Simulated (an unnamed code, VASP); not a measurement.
# Si26GeC27 (Moissanite 3C): VASP beside the unnamed code, part 2 of 2

Wanted: the spread between two codes on one cell, functional and k mesh.  The structure shown is the end of the VASP relaxation below.

VASP 6.6.1 and the unnamed code.

So far: The starting structure; VASP: relaxation, PBEsol.

**3. The unnamed code: single point, PBEsol**

Level of this step: the unnamed code beside VASP: Kohn-Sham DFT, plane waves, PBEsol (unnamed code).

The unnamed code runs on its default PAW (the set named soft_2) files.

The same cell, functional, mesh and smearing now go to the unnamed code, which takes its cutoff from its data sets.

Input file input.yaml:

```yaml
crystal:
  lattice:
    - [0.0, 6.537, 6.537]
    - [6.537, 0.0, 6.537]
    - [6.537, 6.537, 0.0]
  atoms:
    - { symbol: Ge, position: [0.00047267, 0.99970334, 0.99965143] }
    - { symbol: Si, position: [0.99980853, 0.99974915, 0.33455545] }
    - { symbol: Si, position: [4.26e-06, 0.99956128, 0.66537046] }
    - { symbol: Si, position: [0.00030991, 0.33438341, 0.99969549] }
    - { symbol: Si, position: [0.00012728, 0.33314731, 0.33321807] }
    - { symbol: Si, position: [0.99995395, 0.33474526, 0.66544647] }
    - { symbol: Si, position: [0.00029933, 0.665292, 0.99965609] }
    - { symbol: Si, position: [0.99988717, 0.66551897, 0.33467554] }
    - { symbol: Si, position: [0.00024163, 0.6665822, 0.66653543] }
    - { symbol: Si, position: [0.33537381, 0.99961105, 0.99937673] }
    - { symbol: Si, position: [0.33340733, 9.043e-05, 0.3330471] }
    - { symbol: Si, position: [0.33491094, 0.99988727, 0.66522337] }
    - { symbol: Si, position: [0.33388378, 0.33287151, 0.99988321] }
    - { symbol: Si, position: [0.33330597, 0.33345781, 0.33294188] }
    - { symbol: Si, position: [0.33350566, 0.33336971, 0.66632865] }
    - { symbol: Si, position: [0.3351439, 0.66544617, 0.99960502] }
    - { symbol: Si, position: [0.33340518, 0.6669032, 0.33303217] }
    - { symbol: Si, position: [0.33369109, 0.66652177, 0.6665824] }
    - { symbol: Si, position: [0.66602228, 0.99933461, 0.99966097] }
    - { symbol: Si, position: [0.66578619, 0.9998118, 0.33439744] }
    - { symbol: Si, position: [0.6667822, 0.99997541, 0.6663012] }
    - { symbol: Si, position: [0.66600549, 0.33460983, 0.99950936] }
    - { symbol: Si, position: [0.66658692, 0.33336835, 0.33306777] }
    - { symbol: Si, position: [0.66702545, 0.33295014, 0.66652836] }
    - { symbol: Si, position: [0.66725637, 0.6663614, 0.99976314] }
    - { symbol: Si, position: [0.66689478, 0.66648669, 0.33330419] }
    - { symbol: Si, position: [0.66684562, 0.66674439, 0.66655079] }
    - { symbol: C, position: [0.25008878, 0.24993149, 0.24973033] }
    - { symbol: C, position: [0.25000586, 0.25005804, 0.58307505] }
    - { symbol: C, position: [0.25046064, 0.24969176, 0.91641112] }
    - { symbol: C, position: [0.2499923, 0.58356718, 0.24972979] }
    - { symbol: C, position: [0.25024722, 0.58346308, 0.58306504] }
    - { symbol: C, position: [0.2505095, 0.5829599, 0.9166445] }
    - { symbol: C, position: [0.25001229, 0.91695611, 0.24949411] }
    - { symbol: C, position: [0.25012752, 0.91659649, 0.58314305] }
    - { symbol: C, position: [0.25991244, 0.91337173, 0.91318396] }
    - { symbol: C, position: [0.58340323, 0.24999878, 0.24953948] }
    - { symbol: C, position: [0.58344656, 0.25002437, 0.58302122] }
    - { symbol: C, position: [0.58395961, 0.24943429, 0.91660294] }
    - { symbol: C, position: [0.583433, 0.58337495, 0.24981212] }
    - { symbol: C, position: [0.58369775, 0.58306778, 0.58334787] }
    - { symbol: C, position: [0.58390425, 0.58320629, 0.91641153] }
    - { symbol: C, position: [0.58346878, 0.91654534, 0.2498333] }
    - { symbol: C, position: [0.58357313, 0.91657305, 0.58301799] }
    - { symbol: C, position: [0.58404378, 0.91616513, 0.91614617] }
    - { symbol: C, position: [0.9167103, 0.24988723, 0.24977712] }
    - { symbol: C, position: [0.91703648, 0.24965554, 0.58326437] }
    - { symbol: C, position: [0.91396072, 0.25915844, 0.9133216] }
    - { symbol: C, position: [0.91693988, 0.58320868, 0.24983715] }
    - { symbol: C, position: [0.91669192, 0.58343566, 0.58334764] }
    - { symbol: C, position: [0.91721561, 0.58300548, 0.91642426] }
    - { symbol: C, position: [0.91367312, 0.9134543, 0.25916209] }
    - { symbol: C, position: [0.91671338, 0.91640343, 0.58317777] }
    - { symbol: C, position: [0.91394553, 0.91315111, 0.91331163] }
hamiltonian:
  xc: pbesol
  pseudopotentials: { kind: paw }
kpoints:
  mp_grid: { grid: [2, 2, 2] }
scf:
  occupations: { method: gaussian, width: 0.05 }
  n_extra_bands: 17
output:
  forces: true
  eigenvalues: true
```

Command:

```console
dft run input.yaml --threads 8 --pin off --max-ram 18432MiB --backend cpu --events-out ev --progress --plain --runs-dir out
```

Numbers of over 12 decimals in the logs are rounded to 6 here.

The program printed:

```text
scf.n_extra_bands = 17 over 113 filled bands (N_el = 226.0): the run solves 130 bands
Engine: dft, aarch64-unknown-linux-gnu
Pseudopotentials: kind: paw
Pseudopotential: Ge, paw, valence charge 14, recommended cutoff 420 eV (normal), Ge.paw
Pseudopotential: Si, paw, valence charge 4, recommended cutoff 420 eV (normal), Si.paw
Pseudopotential: C, paw, valence charge 4, recommended cutoff 420 eV (normal), C.paw
Functional definition: PBEsol
  exchange = pbesol_x
  correlation = pbesol_c
Crystal: 54 atoms, lattice volume = 558.683 Å³
Basis set: ecut = 420 eV, 10969 PW (Γ), exchange–correlation on 128×128×128 points (8 copies of the dense FFT grid, shifted against one another)
Bands: 130, of which v1, the nominal top of the filled ones, is band 113 counted from 1 (112 counted from 0)
Symmetry: 1 space group operations
Space group: P1 (ITA 1), of the structure as read, at distance tolerance 8.2e-5 Å
k-points: 8
Non-local potential: Ge, projectors of the file, l = 0: 2, l = 1: 2, l = 2: 3, l = 3: 1
Non-local potential: Si, projectors of the file, l = 0: 2, l = 1: 2, l = 2: 2
Non-local potential: C, projectors of the file, l = 0: 2, l = 1: 2, l = 2: 1
PAW form: soft (Blöchl's): semilocal exchange-correlation on the pseudo side does not see the compensation charge
PAW frozen core: Ge, regenerated for the run's functional, and the local potential with it (the file was generated under x = pbe(κ = 0.804, μ = 0.219515), c = pbe(β = 0.066725))
PAW frozen core: Si, regenerated for the run's functional, and the local potential with it (the file was generated under x = pbe(κ = 0.804, μ = 0.219515), c = pbe(β = 0.066725))
PAW frozen core: C, regenerated for the run's functional, and the local potential with it (the file was generated under x = pbe(κ = 0.804, μ = 0.219515), c = pbe(β = 0.066725))
PAW one-centre angular grid: Ge, 590 points (default); XC on 64 Gauss nodes
PAW one-centre angular grid: Si, 110 points (default); XC on 64 Gauss nodes
PAW one-centre angular grid: C, 110 points (default); XC on 64 Gauss nodes
Initial density: superposition of atomic densities (neutral atoms: chi_scale 0, normalization atom), corrected by the library's trained network
Initial wavefunctions: pseudopotential atomic-orbital guess
Functional: x = pbesol(κ = 0.804, μ = 0.123457), c = pbesol(β = 0.046)
SCF iter   1: F=—  HF=-27085.531408 eV  |F-HF|=—  |Δ(HF+E_count)|=         —  Δρ=7.66e-3  dr2=4.10e-1  ethr=1.77e-3  ⟨swp⟩=6.1  Hψ=4796  notcnv=0  defer=33
preconditioner: auto → Resta (q_TF=auto, 2.346 Å⁻¹)  ε∞=6.4  [insulator: Δε(μ)=1.152 eV  Ē_g=9.958 eV  σ=0.050 eV  W_gap=1.00  n_scr=112 (ndim 8)  ℏωp=23.1 eV  f_vac=0.000  D(μ)=0.00/eV (n_scr^D=0)  ε∞_Penn≈6.4]
SCF iter   2: F=—  HF=-27085.417343 eV  |F-HF|=—  |Δ(HF+E_count)|=   1.14e-1  Δρ=2.36e-3  dr2=4.05e-2  ethr=1.82e-4  ⟨swp⟩=2.6  Hψ=2146  notcnv=0  defer=58
SCF iter   3: F=—  HF=-27085.408094 eV  |F-HF|=—  |Δ(HF+E_count)|=   9.25e-3  Δρ=7.63e-4  dr2=3.45e-3  ethr=1.79e-5  ⟨swp⟩=2.0  Hψ=1856  notcnv=0  defer=58
SCF iter   4: F=—  HF=-27085.408102 eV  |F-HF|=—  |Δ(HF+E_count)|=   8.68e-6  Δρ=2.19e-4  dr2=2.13e-4  ethr=1.53e-6  ⟨swp⟩=2.0  Hψ=1856  notcnv=0  defer=58
SCF iter   5: F=—  HF=-27085.407835 eV  |F-HF|=—  |Δ(HF+E_count)|=   2.67e-4  Δρ=7.58e-5  dr2=2.11e-5  ethr=9.41e-8  ⟨swp⟩=2.0  Hψ=1856  notcnv=0  defer=58
SCF iter   6: F=—  HF=-27085.408107 eV  |F-HF|=—  |Δ(HF+E_count)|=   2.72e-4  Δρ=1.55e-5  dr2=1.71e-6  ethr=9.32e-9  ⟨swp⟩=2.0  Hψ=1856  notcnv=0  defer=58
SCF iter   7: F=-27085.408107 eV  HF=-27085.408107 eV  |F-HF|=4.91e-8  |Δ(HF+E_count)|=   2.00e-7  Δρ=3.58e-6  dr2=9.14e-8  ethr=4.42e-11  ⟨swp⟩=10.2  Hψ=5838  notcnv=0
SCF 1 converged in 7 iterations: F = -27085.408107 eV  dr2 = 9.14e-8
  greatest PAW one-centre occupation: 0.999 electrons in one spin orbital (limit 2), on the Ge atom at site 0 (counted from 0), in its partial waves of l = 2
SCF converged after 7 iterations
Free energy (F): -27085.408107 eV
Harris-Foulkes:  -27085.408107 eV  (|F-HF|=4.91e-8)
Internal energy: -27085.408107 eV  (E = F + TS)
E sigma→0 (E₀):  -27085.408107 eV
Fermi energy:    10.195900 eV
--- Per-component energies (eV) ---
  E_band       = 643.050367
  E_kinetic    = 3727.276204
  E_local      = -5728.824502  (includes V_loc(G=0)·N_el)
  E_nonlocal   = 1802.972967
  E_hartree    = 2187.416623
  E_xc         = -2845.536066
  E_vxc        = -2965.629105  (∫ρ·V_xc dr)
  E_paw        = -17530.835017  (= ΣΔE_a)
  E_vpaw       = -567.567338  (= ΣTr[D̂ρ^β])
  E_aug_tail   = 0.000805  (compensation charges beyond the density's cutoff)
  E_ewald      = -8700.187348
  E_core_change = 2.308227  (= ΣΔE_core)
  E_smearing   = -0.000000  (= −TS)
  E_closure    = -0.000000  (closes the sum)
  Σ components = -27085.408107   (vs F -27085.408107, Δ=0.00e0)
--- Forces (eV/Å), atoms counted from 1 ---
  atom   1  Ge     0.01571172     0.00203110     0.00034673
  atom   2  Si    -0.00092519     0.01099180     0.02823343
  atom   3  Si    -0.00161337     0.00618297     0.01334188
  atom   4  Si     0.00215888    -0.00661340     0.00510758
  atom   5  Si    -0.00747266    -0.00534679     0.00433182
  atom   6  Si    -0.01064496    -0.00684723     0.00165351
  atom   7  Si    -0.00880928     0.01639268    -0.00900657
  atom   8  Si    -0.00347532     0.00500088     0.00498878
  atom   9  Si    -0.00857537     0.00166777    -0.00369199
  atom  10  Si     0.01643869    -0.00328740    -0.01158390
  atom  11  Si    -0.01047619     0.01040945    -0.01367693
  atom  12  Si    -0.00528284    -0.00046353    -0.00178490
  atom  13  Si     0.00427293    -0.02168929     0.00678202
  atom  14  Si     0.00361105     0.01414927     0.00135535
  atom  15  Si     0.01111810    -0.00087772    -0.00382202
  atom  16  Si    -0.00466365     0.01076477     0.00144297
  atom  17  Si    -0.00418674     0.00387603    -0.00257445
  atom  18  Si    -0.00415260    -0.00734123    -0.00279455
  atom  19  Si     0.01326835    -0.00293720     0.00388761
  atom  20  Si     0.00466291    -0.01452691    -0.01030848
  atom  21  Si    -0.01051694     0.01241025     0.00342663
  atom  22  Si    -0.00434755     0.00021001    -0.00842529
  atom  23  Si    -0.01298368     0.00690880     0.01613593
  atom  24  Si     0.02017489    -0.00421483     0.01144377
[...]
atom  47  C      0.00626300    -0.00364744    -0.00053401
  atom  48  C     -0.10978099     0.11339115    -0.11936564
  atom  49  C      0.00156048    -0.00394219     0.00668749
  atom  50  C     -0.01305356     0.00240957     0.00058283
  atom  51  C      0.01220995    -0.01914473    -0.00637386
  atom  52  C     -0.12366691    -0.12330884     0.11235637
  atom  53  C      0.01213337    -0.00328729     0.00661280
  atom  54  C      0.11710528     0.11485813     0.11713218
  max |Σ_I F_I| component: 1.05e-5 eV/Å
--- Band table (eV; the first three rows and the last of 8) ---
  k-point 0: bands = [... 109 lower, 8.8204, 9.5718, 9.5721, 9.5727, 12.0525, 12.0538, 12.0556, 12.1318, ... 13 higher]
  k-point 1: bands = [... 109 lower, 9.2105, 9.2108, 9.2615, 9.2621, 12.1523, 12.1536, 12.1541, 12.1829, ... 13 higher]
  k-point 2: bands = [... 109 lower, 9.2101, 9.2111, 9.2617, 9.2621, 12.1520, 12.1528, 12.1540, 12.1825, ... 13 higher]
  k-point 7: bands = [... 109 lower, 9.2099, 9.2109, 9.2613, 9.2627, 12.1521, 12.1532, 12.1548, 12.1830, ... 13 higher]
```

Elapsed: 13 s, on 8 threads of Arm Neoverse N1, shared host; peak memory 3.5 GiB.

In the SCF lines HF is the Harris–Foulkes energy and dr2 the Hartree energy of the density residual, in eV; the loop may stop once dr2 is under the threshold and the program's other checks hold. Hψ counts applications of the Hamiltonian.

**4. Comparison**

Known differences besides the PAW data sets themselves: the data sets hold 226 valence electrons in the unnamed code (default PAW (the set named soft_2) files) and 216 in VASP; the cutoff is 420 eV in the unnamed code and 400 eV in VASP (PREC = Normal, projectors in real space); the unnamed code makes its cores anew for this functional, VASP keeps those of its PBE data sets. Total energies have different zeros and are not compared.

Compared:

```
              quantity  unnamed  VASP  difference
gap on the k mesh (eV)   1.247  1.230      +0.017
```

At this near-relaxed geometry the largest component of a force difference is 128 meV/Å.

**5. What moves the difference**

The difference is large enough to ask for its cause, so further runs change the set-up of one program at a time, as the table lists.

```
                                                           run  r.m.s. force difference (meV/Å)
                                                      as above                               35
cores kept as stored, as VASP does, whose cores stay as stored                               35
                      unnamed's larger PAW set (cutoff 800 eV)                               35
                   norm-conserving potentials (cutoff 1116 eV)                               36
```

Wall times of the further runs, in the table's order: the unnamed code 12 s, the unnamed code 51 s and the unnamed code 50 s, on 8 threads of Arm Neoverse N1, shared host.

**6. What came out**

```yaml
r_m_s_force_difference_single_point_pbesol: 35 meV/Å
```

The r.m.s. force difference is 35 meV/Å (single point, PBEsol), beyond the 12 meV/Å picked in this series as the mark of a large difference. For single point, PBEsol: no further run halves the r.m.s. force difference; only the unnamed code's side was varied, and the unnamed code's runs with other potentials lie closer to each other than to VASP, which for this quantity points to VASP's side; this was not tested here. How closely two codes agree says nothing of how well the functional describes the real material.

[Lines on the potential files, build, host, timing and source positions are cut from VASP's logs without a mark.]

[Logs are printed without paths, hosts, clocks, repeated set-up lines and the standing remarks that a program may print on its own settings, such as how far it seeks lower states.]

[Hosts, paths, dates, database ids (printed as entryN), source tags and the programs' standing remarks are cut or masked in the printed files.]
